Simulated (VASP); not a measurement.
# TiPb3 under several levels and settings

How do the results for TiPb3 move with the method? The steps: relaxation of the start cell, second relaxation, reference run, total energy, forces and stress (r2SCAN, cell compressed), changed input, relaxing cell and atoms (r2SCAN, through ASE), self-consistent run (PBE + SOC, through ASE) and self-consistent run (PBE, atoms displaced, through ASE), changed input. The cell is invented: it takes the structure of COD entry 1537623, Pb (space group 194 there), with some of its atoms replaced by other elements, volume scaled by an estimate. It may not be a known or stable phase. Left out of this account: 1 further run (bands with r2SCAN + SOC: it ended without a result to show).

Main program and level: VASP 6.6.1; PBE; plane waves and PAW (Pb_d, Ti_sv), in the first sound run; inputs show where later runs differ.

## Step 1: Set-up

Before any relaxation, the start is as follows. Symmetry: P-6m2, No. 187, hexagonal system. Conventional cell: a = 3.356 Å, b = 3.356 Å, c = 10.781 Å, α = 90.00°, β = 90.00°, γ = 120.00°. Pb has 12 Pb at 3.32 to 3.36 Å nearest. Nearest to Pb lie 3 Ti at 3.32 Å and 9 Pb at 3.32 to 3.36 Å. Nearest to Ti lie 6 Pb at 3.32 Å and 6 Ti at 3.36 Å. It derives from Pb. it takes the structure of COD entry 1537623, Pb (space group 194 there), with some of its atoms replaced by other elements, volume scaled by an estimate. Farther neighbours are not listed.

As a file:

```cif
data_structure
_symmetry_space_group_name_H-M 'P 1'
_symmetry_Int_Tables_number 1
_cell_length_a 3.3558
_cell_length_b 3.3558
_cell_length_c 10.7808
_cell_angle_alpha 90.000
_cell_angle_beta 90.000
_cell_angle_gamma 120.000
_cell_volume 105.14
loop_
_atom_site_label
_atom_site_type_symbol
_atom_site_fract_x
_atom_site_fract_y
_atom_site_fract_z
_atom_site_occupancy
Pb1 Pb 0.00000 0.00000 0.00000 1
Pb2 Pb 0.33333 0.66667 0.75000 1
Pb3 Pb 0.33333 0.66667 0.25000 1
Ti4 Ti 0.00000 0.00000 0.50000 1
```

## Step 2: Relaxation of the start cell

The start need not lie at this functional's minimum. ISIF = 3 frees volume, shape and positions, and EDIFFG sets the threshold on forces and stress at which the search stops. PBE, the usual starting point, adds the gradient of the density.

The input, INCAR:

```
SYSTEM = TiPb3
PREC = Accurate
ENCUT = 400
EDIFF = 1E-06
NELM = 100
ISMEAR = -1
SIGMA = 0.05
LREAL = .FALSE.
ALGO = Normal
GGA = PE
LORBIT = 11
LWAVE = .FALSE.
LCHARG = .FALSE.
KPAR = 2
IBRION = 2
NSW = 60
ISIF = 3
EDIFFG = -0.01
```

The input, POSCAR:

```
TiPb3
1.0
    3.3557510000      0.0000000000      0.0000000000
   -1.6778760000      2.9061660000      0.0000000000
    0.0000000000      0.0000000000     10.7808330000
Pb Ti
3 1
Direct
    0.0000000000      0.0000000000      0.0000000000
    0.3333333300      0.6666666700      0.7500000000
    0.3333333300      0.6666666700      0.2500000000
    0.0000000000      0.0000000000      0.5000000000
```

The input, KPOINTS:

```
Automatic mesh
0
Gamma
7 7 2
0 0 0
```

PAW data sets: Pb_d and Ti_sv (PBE family, release 64).

Run with:

```console
> mpirun -np 2 vasp_std
```

Log:

```text
[banner, memory and clock lines left out]
running    2 mpi-ranks, on    1 nodes
 distrk:  each k-point on    1 cores,    2 groups
 distr:  one band on    1 cores,    1 groups

 POSCAR found type information on POSCAR PbTi
 POSCAR found :  2 types and       4 ions
 LDA part: xc-table for (Slater+PW92), standard interpolation
 POSCAR, INCAR and KPOINTS ok, starting setup
 FFT: planning ... GRIDC
 FFT: planning ... GRID_SOFT
 FFT: planning ... GRID
 WAVECAR not read
 entering main loop
       N       E                     dE             d eps       ncg     rms          rms(c)
DAV:   1     0.616167515877E+03    0.61617E+03   -0.23651E+04  1024   0.176E+03
DAV:   2     0.420319786028E+02   -0.57414E+03   -0.56850E+03  1024   0.515E+02
DAV:   3    -0.150671977408E+02   -0.57099E+02   -0.56676E+02  1520   0.197E+02
DAV:   4    -0.189629223655E+02   -0.38957E+01   -0.38778E+01  1568   0.449E+01
DAV:   5    -0.192193185976E+02   -0.25640E+00   -0.25638E+00  1472   0.718E+00    0.840E+00
DAV:   6    -0.214601292525E+02   -0.22408E+01   -0.63596E+01  1424   0.208E+01    0.159E+01
DAV:   7    -0.174100188840E+02    0.40501E+01   -0.37868E+01  1464   0.217E+01    0.239E+00
DAV:   8    -0.173474459246E+02    0.62573E-01   -0.16574E+00  1152   0.723E+00    0.754E-01
DAV:   9    -0.173534024155E+02   -0.59565E-02   -0.23360E-01  1616   0.367E+00    0.113E+00
DAV:  10    -0.173426717637E+02    0.10731E-01   -0.21310E-01  1280   0.201E+00    0.375E-01
DAV:  11    -0.173405549057E+02    0.21169E-02   -0.44177E-02  1320   0.624E-01    0.198E-01
DAV:  12    -0.173399157478E+02    0.63916E-03   -0.37130E-03  1304   0.279E-01    0.539E-02
DAV:  13    -0.173398759876E+02    0.39760E-04   -0.34340E-04  1328   0.162E-01    0.183E-02
DAV:  14    -0.173398784410E+02   -0.24534E-05   -0.56235E-05  1352   0.653E-02    0.451E-03
DAV:  15    -0.173398778322E+02    0.60880E-06   -0.33116E-06   920   0.178E-02
   1 F= -.17339878E+02 E0= -.17322606E+02  d E =-.173399E+02
 curvature:   0.00 expect dE= 0.000E+00 dE for cont linesearch  0.000E+00
 trial: gam= 0.00000 g(F)=  0.210E+00 g(S)=  0.598E-01 ort = 0.000E+00 (trialstep = 0.100E+01)
 search vector abs. value=  0.269E+00
 bond charge predicted
       N       E                     dE             d eps       ncg     rms          rms(c)
DAV:   1    -0.191491807553E+02   -0.18093E+01   -0.13699E+02  1464   0.122E+02    0.942E+00
DAV:   2    -0.210639067781E+02   -0.19147E+01   -0.59935E+01  1464   0.361E+01    0.932E+00
DAV:   3    -0.176377944855E+02    0.34261E+01   -0.18727E+01  1408   0.135E+01    0.215E+00
DAV:   4    -0.175985239649E+02    0.39271E-01   -0.21272E+00  1392   0.105E+01    0.212E+00
DAV:   5    -0.175320386997E+02    0.66485E-01   -0.88142E-01  1248   0.543E+00    0.634E-01
DAV:   6    -0.175288078982E+02    0.32308E-02   -0.50312E-02  1448   0.187E+00    0.335E-01
DAV:   7    -0.175292389378E+02   -0.43104E-03   -0.28177E-03  1384   0.399E-01    0.279E-01
DAV:   8    -0.175301631126E+02   -0.92417E-03   -0.19525E-03  1416   0.388E-01    0.184E-01
DAV:   9    -0.175299199773E+02    0.24314E-03   -0.27498E-03  1472   0.347E-01    0.330E-02
DAV:  10    -0.175298975909E+02    0.22386E-04   -0.18134E-04  1352   0.124E-01    0.111E-02
DAV:  11    -0.175298911652E+02    0.64257E-05   -0.24093E-05  1448   0.465E-02    0.356E-03
DAV:  12    -0.175298895447E+02    0.16205E-05   -0.24184E-06   968   0.132E-02    0.323E-03
DAV:  13    -0.175298893790E+02    0.16572E-06   -0.15926E-06   656   0.158E-02
   2 F= -.17529889E+02 E0= -.17510876E+02  d E =-.190012E+00
[... from here on, the cycles between the ionic steps are left out ...]
   3 F= -.17582430E+02 E0= -.17561917E+02  d E =-.242553E+00
   4 F= -.17726861E+02 E0= -.17706674E+02  d E =-.144431E+00
   5 F= -.17832185E+02 E0= -.17813956E+02  d E =-.249754E+00
   6 F= -.17834213E+02 E0= -.17815505E+02  d E =-.251783E+00
   7 F= -.17834281E+02 E0= -.17815654E+02  d E =-.251851E+00
   8 F= -.17838224E+02 E0= -.17819635E+02  d E =-.394223E-02
   9 F= -.17838710E+02 E0= -.17820150E+02  d E =-.442868E-02
  10 F= -.17838711E+02 E0= -.17820156E+02  d E =-.443006E-02
  11 F= -.17838830E+02 E0= -.17820037E+02  d E =-.118471E-03
  12 F= -.17838802E+02 E0= -.17819695E+02  d E =-.901460E-04
  13 F= -.17838840E+02 E0= -.17819880E+02  d E =-.128163E-03
  14 F= -.17838842E+02 E0= -.17819922E+02  d E =-.130705E-03
 curvature:  -1.05 expect dE=-0.610E-04 dE for cont linesearch -0.333E-06
 trial: gam= 0.38227 g(F)=  0.283E-05 g(S)=  0.550E-04 ort =-0.921E-05 (trialstep = 0.106E+01)
 search vector abs. value=  0.900E-04
 bond charge predicted
       N       E                     dE             d eps       ncg     rms          rms(c)
DAV:   1    -0.178395392774E+02   -0.69753E-03   -0.28981E-02  1160   0.164E+00    0.157E-01
DAV:   2    -0.178395589023E+02   -0.19625E-04   -0.86864E-03  1392   0.557E-01    0.158E-01
DAV:   3    -0.178390158572E+02    0.54305E-03   -0.52037E-03  1432   0.283E-01    0.702E-02
DAV:   4    -0.178388782900E+02    0.13757E-03   -0.50295E-04  1344   0.215E-01    0.121E-02
DAV:   5    -0.178388828183E+02   -0.45283E-05   -0.64504E-05  1376   0.731E-02    0.699E-03
DAV:   6    -0.178388834293E+02   -0.61097E-06   -0.23554E-06  1024   0.129E-02
  15 F= -.17838883E+02 E0= -.17819795E+02  d E =-.413383E-04
 trial-energy change:   -0.000041  1 .order   -0.000047   -0.000058   -0.000035
 step:   2.7403(harm=  2.7403)  dis= 0.00117  next Energy=   -17.838916 (dE=-0.744E-04)
 reached required accuracy - stopping structural energy minimisation
```

Elapsed: 78 s, on 2 MPI ranks of Intel Xeon 6975P-C (Granite Rapids), shared host; peak memory 0.4 GiB; 2.6 min of CPU time.

The logs omit lines about the potential files and the build; timing stands in the text.

Parts of OUTCAR (step 2):

```text
ion  position               nearest neighbor table
   1  0.000  0.000  0.000-   2 3.32   3 3.32   2 3.32   3 3.32   2 3.32   3 3.32
   2  0.333  0.667  0.750-   1 3.32   4 3.32   1 3.32   4 3.32   1 3.32   4 3.32
   3  0.333  0.667  0.250-   1 3.32   4 3.32   1 3.32   4 3.32   1 3.32   4 3.32
   4  0.000  0.000  0.500-   2 3.32   3 3.32   2 3.32   3 3.32   2 3.32   3 3.32

  LATTYP: Found a hexagonal cell.
 ALAT       =     3.3557510000
 C/A-ratio  =     3.2126439059

 Subroutine GETGRP returns: Found 12 space group operations
 (whereof 12 operations were pure point group operations)

The static configuration has the point symmetry D_3h.

 Found     16 irreducible k-points:

   k-points           NKPTS =     16   k-points in BZ     NKDIM =     16   number of bands    NBANDS=     32

   dimension x,y,z NGX =    24 NGY =   24 NGZ =   70
   dimension x,y,z NGXF=    48 NGYF=   48 NGZF=  140

   ENCUT  =  400.0 eV  29.40 Ry    5.42 a.u.   5.47  5.47 17.58*2*pi/ulx,y,z

   NELECT =      54.0000    total number of electrons

 k-points in reciprocal lattice and weights: Automatic mesh
   0.00000000  0.00000000  0.00000000       0.010
   0.14285714 -0.00000000  0.00000000       0.061
   0.28571429  0.00000000  0.00000000       0.061
   0.42857143 -0.00000000  0.00000000       0.061
   0.14285714  0.14285714  0.00000000       0.061
   0.28571429  0.14285714  0.00000000       0.122
   0.42857143  0.14285714  0.00000000       0.061
   0.28571429  0.28571429  0.00000000       0.061
   0.00000000  0.00000000  0.50000000       0.010
[...]
0.42857143  0.14285714  0.50000000       0.061
   0.28571429  0.28571429  0.50000000       0.061

 average (electrostatic) potential at core
       1 -90.1404       2 -89.7398       3 -89.7398       4 -73.8377

 E-fermi :   7.4985

 k-point     1 :       0.0000    0.0000    0.0000
  band No.  band energies     occupation
    ...
     21      -3.0724      2.00000
     22      -2.3061      2.00000
     23       3.9085      2.00000
     24       3.9683      2.00000
     25       7.3585      1.88545
     26       8.0279      0.00005
     27       8.0279      0.00005
     28       8.7091      0.00000
     29       8.7091      0.00000
     30      10.1443      0.00000
    ...

 k-point     2 :       0.1429   -0.0000    0.0000
  band No.  band energies     occupation
    ...
     21      -2.7247      2.00000
     22      -1.9600      2.00000
     23       4.2889      2.00000
     24       4.3193      2.00000
     25       7.5040      0.94506
     26       7.7373      0.01672
     27       8.2424      0.00000
     28       8.4576      0.00000
     29       8.6051      0.00000
     30      10.4107      0.00000
    ...

 k-point     3 :       0.2857    0.0000    0.0000
  band No.  band energies     occupation
    ...
     23       5.1796      2.00000
     24       5.2097      2.00000
     25       6.5482      2.00000
     26       7.3176      1.94781
     27       7.4263      1.61855
     28       8.1831      0.00000
     29       8.3570      0.00000
     30       8.7836      0.00000
     31       8.7940      0.00000
     32       9.5216      0.00000

  Total       -0.0277490     -0.0277490      0.0144503      0.0000000      0.0000000      0.0000000
  in kB       -0.4134389     -0.4134390      0.2152985      0.0000001      0.0000000      0.0000000
  external PRESSURE =      -0.2038598 kB  Pullay stress =       0.0000000 kB

  energy-cutoff  :      400.00
  volume of cell :      107.53
      direct lattice vectors                 reciprocal lattice vectors
     3.396798426 -0.000000005 -0.000000000     0.294394861  0.169968980 -0.000000000
    -1.698399723  2.941714127  0.000000000     0.000000000  0.339937859  0.000000000
     0.000000000 -0.000000000 10.761585170     0.000000000  0.000000000  0.092923113

 POSITION                                       TOTAL-FORCE (eV/Angst)
 -----------------------------------------------------------------------------------
      3.39680     -0.00000      0.00000        -0.000000     -0.000000      0.000000
     -0.00000      1.96114      7.74306         0.000000      0.000000     -0.008040
     -0.00000      1.96114      3.01853         0.000000      0.000000      0.008040
      0.00000      0.00000      5.38079        -0.000000     -0.000000      0.000000
 -----------------------------------------------------------------------------------
    total drift:                                0.000025     -0.000013     -0.000000

  FREE ENERGIE OF THE ION-ELECTRON SYSTEM (eV)
  ---------------------------------------------------
  free  energy   TOTEN  =       -17.8388834293 eV

  energy  without entropy=      -17.8007061940  energy(sigma->0) =      -17.81979481

 reached required accuracy - stopping structural energy minimisation

 total charge
# of ion       s       p       d       tot
------------------------------------------
    1        1.416   0.704   9.818  11.938
    2        1.343   0.886   9.811  12.040
    3        1.343   0.886   9.811  12.040
    4        2.163   6.054   1.855  10.071
--------------------------------------------------
tot          6.266   8.529  31.293  46.088

[... 3 further parts left out ...]
```

CONTCAR:

```
TiPb3
   1.00000000000000
     3.3967984255167627   -0.0000000048130328   -0.0000000000000000
    -1.6983997230425727    2.9417141267988334    0.0000000000000000
     0.0000000000000000   -0.0000000000000000   10.7615851697824230
  Pb              Ti
     3     1
Direct
     1.0000000000000000    0.0000000000000000    0.0000000000000000
     0.3333333300000021    0.6666666699999979    0.7195089383051551
     0.3333333300000021    0.6666666699999979    0.2804910616948449
     0.0000000000000000    0.0000000000000000    0.5000000000000000
```

The k-mesh is coarse for a metal. The run keeps the 12 symmetry operations of its start, so it cannot find a distortion of lower symmetry.

Relaxation path:

| step | energy less that of the first step (eV) | largest force (eV/Å) | pressure (GPa) | volume (Å³) |
| --- | --- | --- | --- | --- |
| 1 | 0.0000 | 1.4739 | 1.94 | 105.14 |
| 2 | -0.1900 | 1.0662 | -1.21 | 110.05 |
| 3 | -0.2426 | 0.8052 | -3.19 | 114.28 |
| 4 | -0.3870 | 0.5974 | -2.08 | 111.23 |
| 5 | -0.4923 | 0.0015 | 1.07 | 105.50 |
| 6 | -0.4943 | 0.1021 | 0.54 | 106.27 |
| 7 | -0.4944 | 0.0825 | 0.61 | 106.11 |
| 8 | -0.4983 | 0.0195 | 0.27 | 106.96 |
| 9 | -0.4988 | 0.0100 | 0.08 | 107.37 |
| 10 | -0.4988 | 0.0120 | 0.08 | 107.39 |
| 11 | -0.4990 | 0.0006 | 0.03 | 107.53 |
| 12 | -0.4989 | 0.0154 | -0.10 | 107.70 |
| 13 | -0.4990 | 0.0075 | -0.05 | 107.62 |
| 14 | -0.4990 | 0.0054 | -0.04 | 107.60 |
| 15 | -0.4990 | 0.0080 | -0.02 | 107.53 |

| conventional cell, symmetrised | before | after | change |
| --- | --- | --- | --- |
| a (Å) | 3.356 | 3.397 | +1.2 % |
| b (Å) | 3.356 | 3.397 | +1.2 % |
| c (Å) | 10.781 | 10.762 | -0.2 % |
| volume (Å³/atom) | 26.28 | 26.88 | +2.3 % |

The atoms that moved most (Å, as changes of fractional coordinates times the final cell):

| atom | dx | dy | dz | length |
| --- | --- | --- | --- | --- |
| Pb2 | 0.000 | 0.000 | -0.328 | 0.328 |
| Pb3 | 0.000 | 0.000 | 0.328 | 0.328 |

The relaxed structure:

```cif
data_structure
_symmetry_space_group_name_H-M 'P 1'
_symmetry_Int_Tables_number 1
_cell_length_a 3.3968
_cell_length_b 3.3968
_cell_length_c 10.7616
_cell_angle_alpha 90.000
_cell_angle_beta 90.000
_cell_angle_gamma 120.000
_cell_volume 107.53
loop_
_atom_site_label
_atom_site_type_symbol
_atom_site_fract_x
_atom_site_fract_y
_atom_site_fract_z
_atom_site_occupancy
Pb1 Pb 0.00000 0.00000 0.00000 1
Pb2 Pb 0.33333 0.66667 0.71951 1
Pb3 Pb 0.33333 0.66667 0.28049 1
Ti4 Ti 0.00000 0.00000 0.50000 1
```

This step gave:

- electrons: 54
- bands: 32
- irreducible k-points: 16
- symmetry operations: 12
- free energy (TOTEN): -17.84 eV
- energy at zero smearing: -17.82 eV
- Fermi energy: 7.498 eV
- pressure: -0.02039 GPa
- metallic: yes
- SCF cycles over all ionic steps: 137

It ends with a largest force of 0.008 eV/Å and a pressure of -0.02 GPa.

(Part 1 of 4 ends here.)

[Lines on the potential files, build, host, timing and source positions are cut from VASP's logs without a mark.]

[Logs are printed without paths, hosts, clocks, repeated set-up lines and the standing remarks that a program may print on its own settings, such as how far it seeks lower states.]

[Hosts, paths, dates, database ids (printed as entryN), source tags and the programs' standing remarks are cut or masked in the printed files.]

[A measured line is paired with the nearest computed mode of its activity, which favours agreement.]

[In band tables of VASP the shares of atoms and orbitals are scaled to a sum of 1 inside the atoms' spheres.]
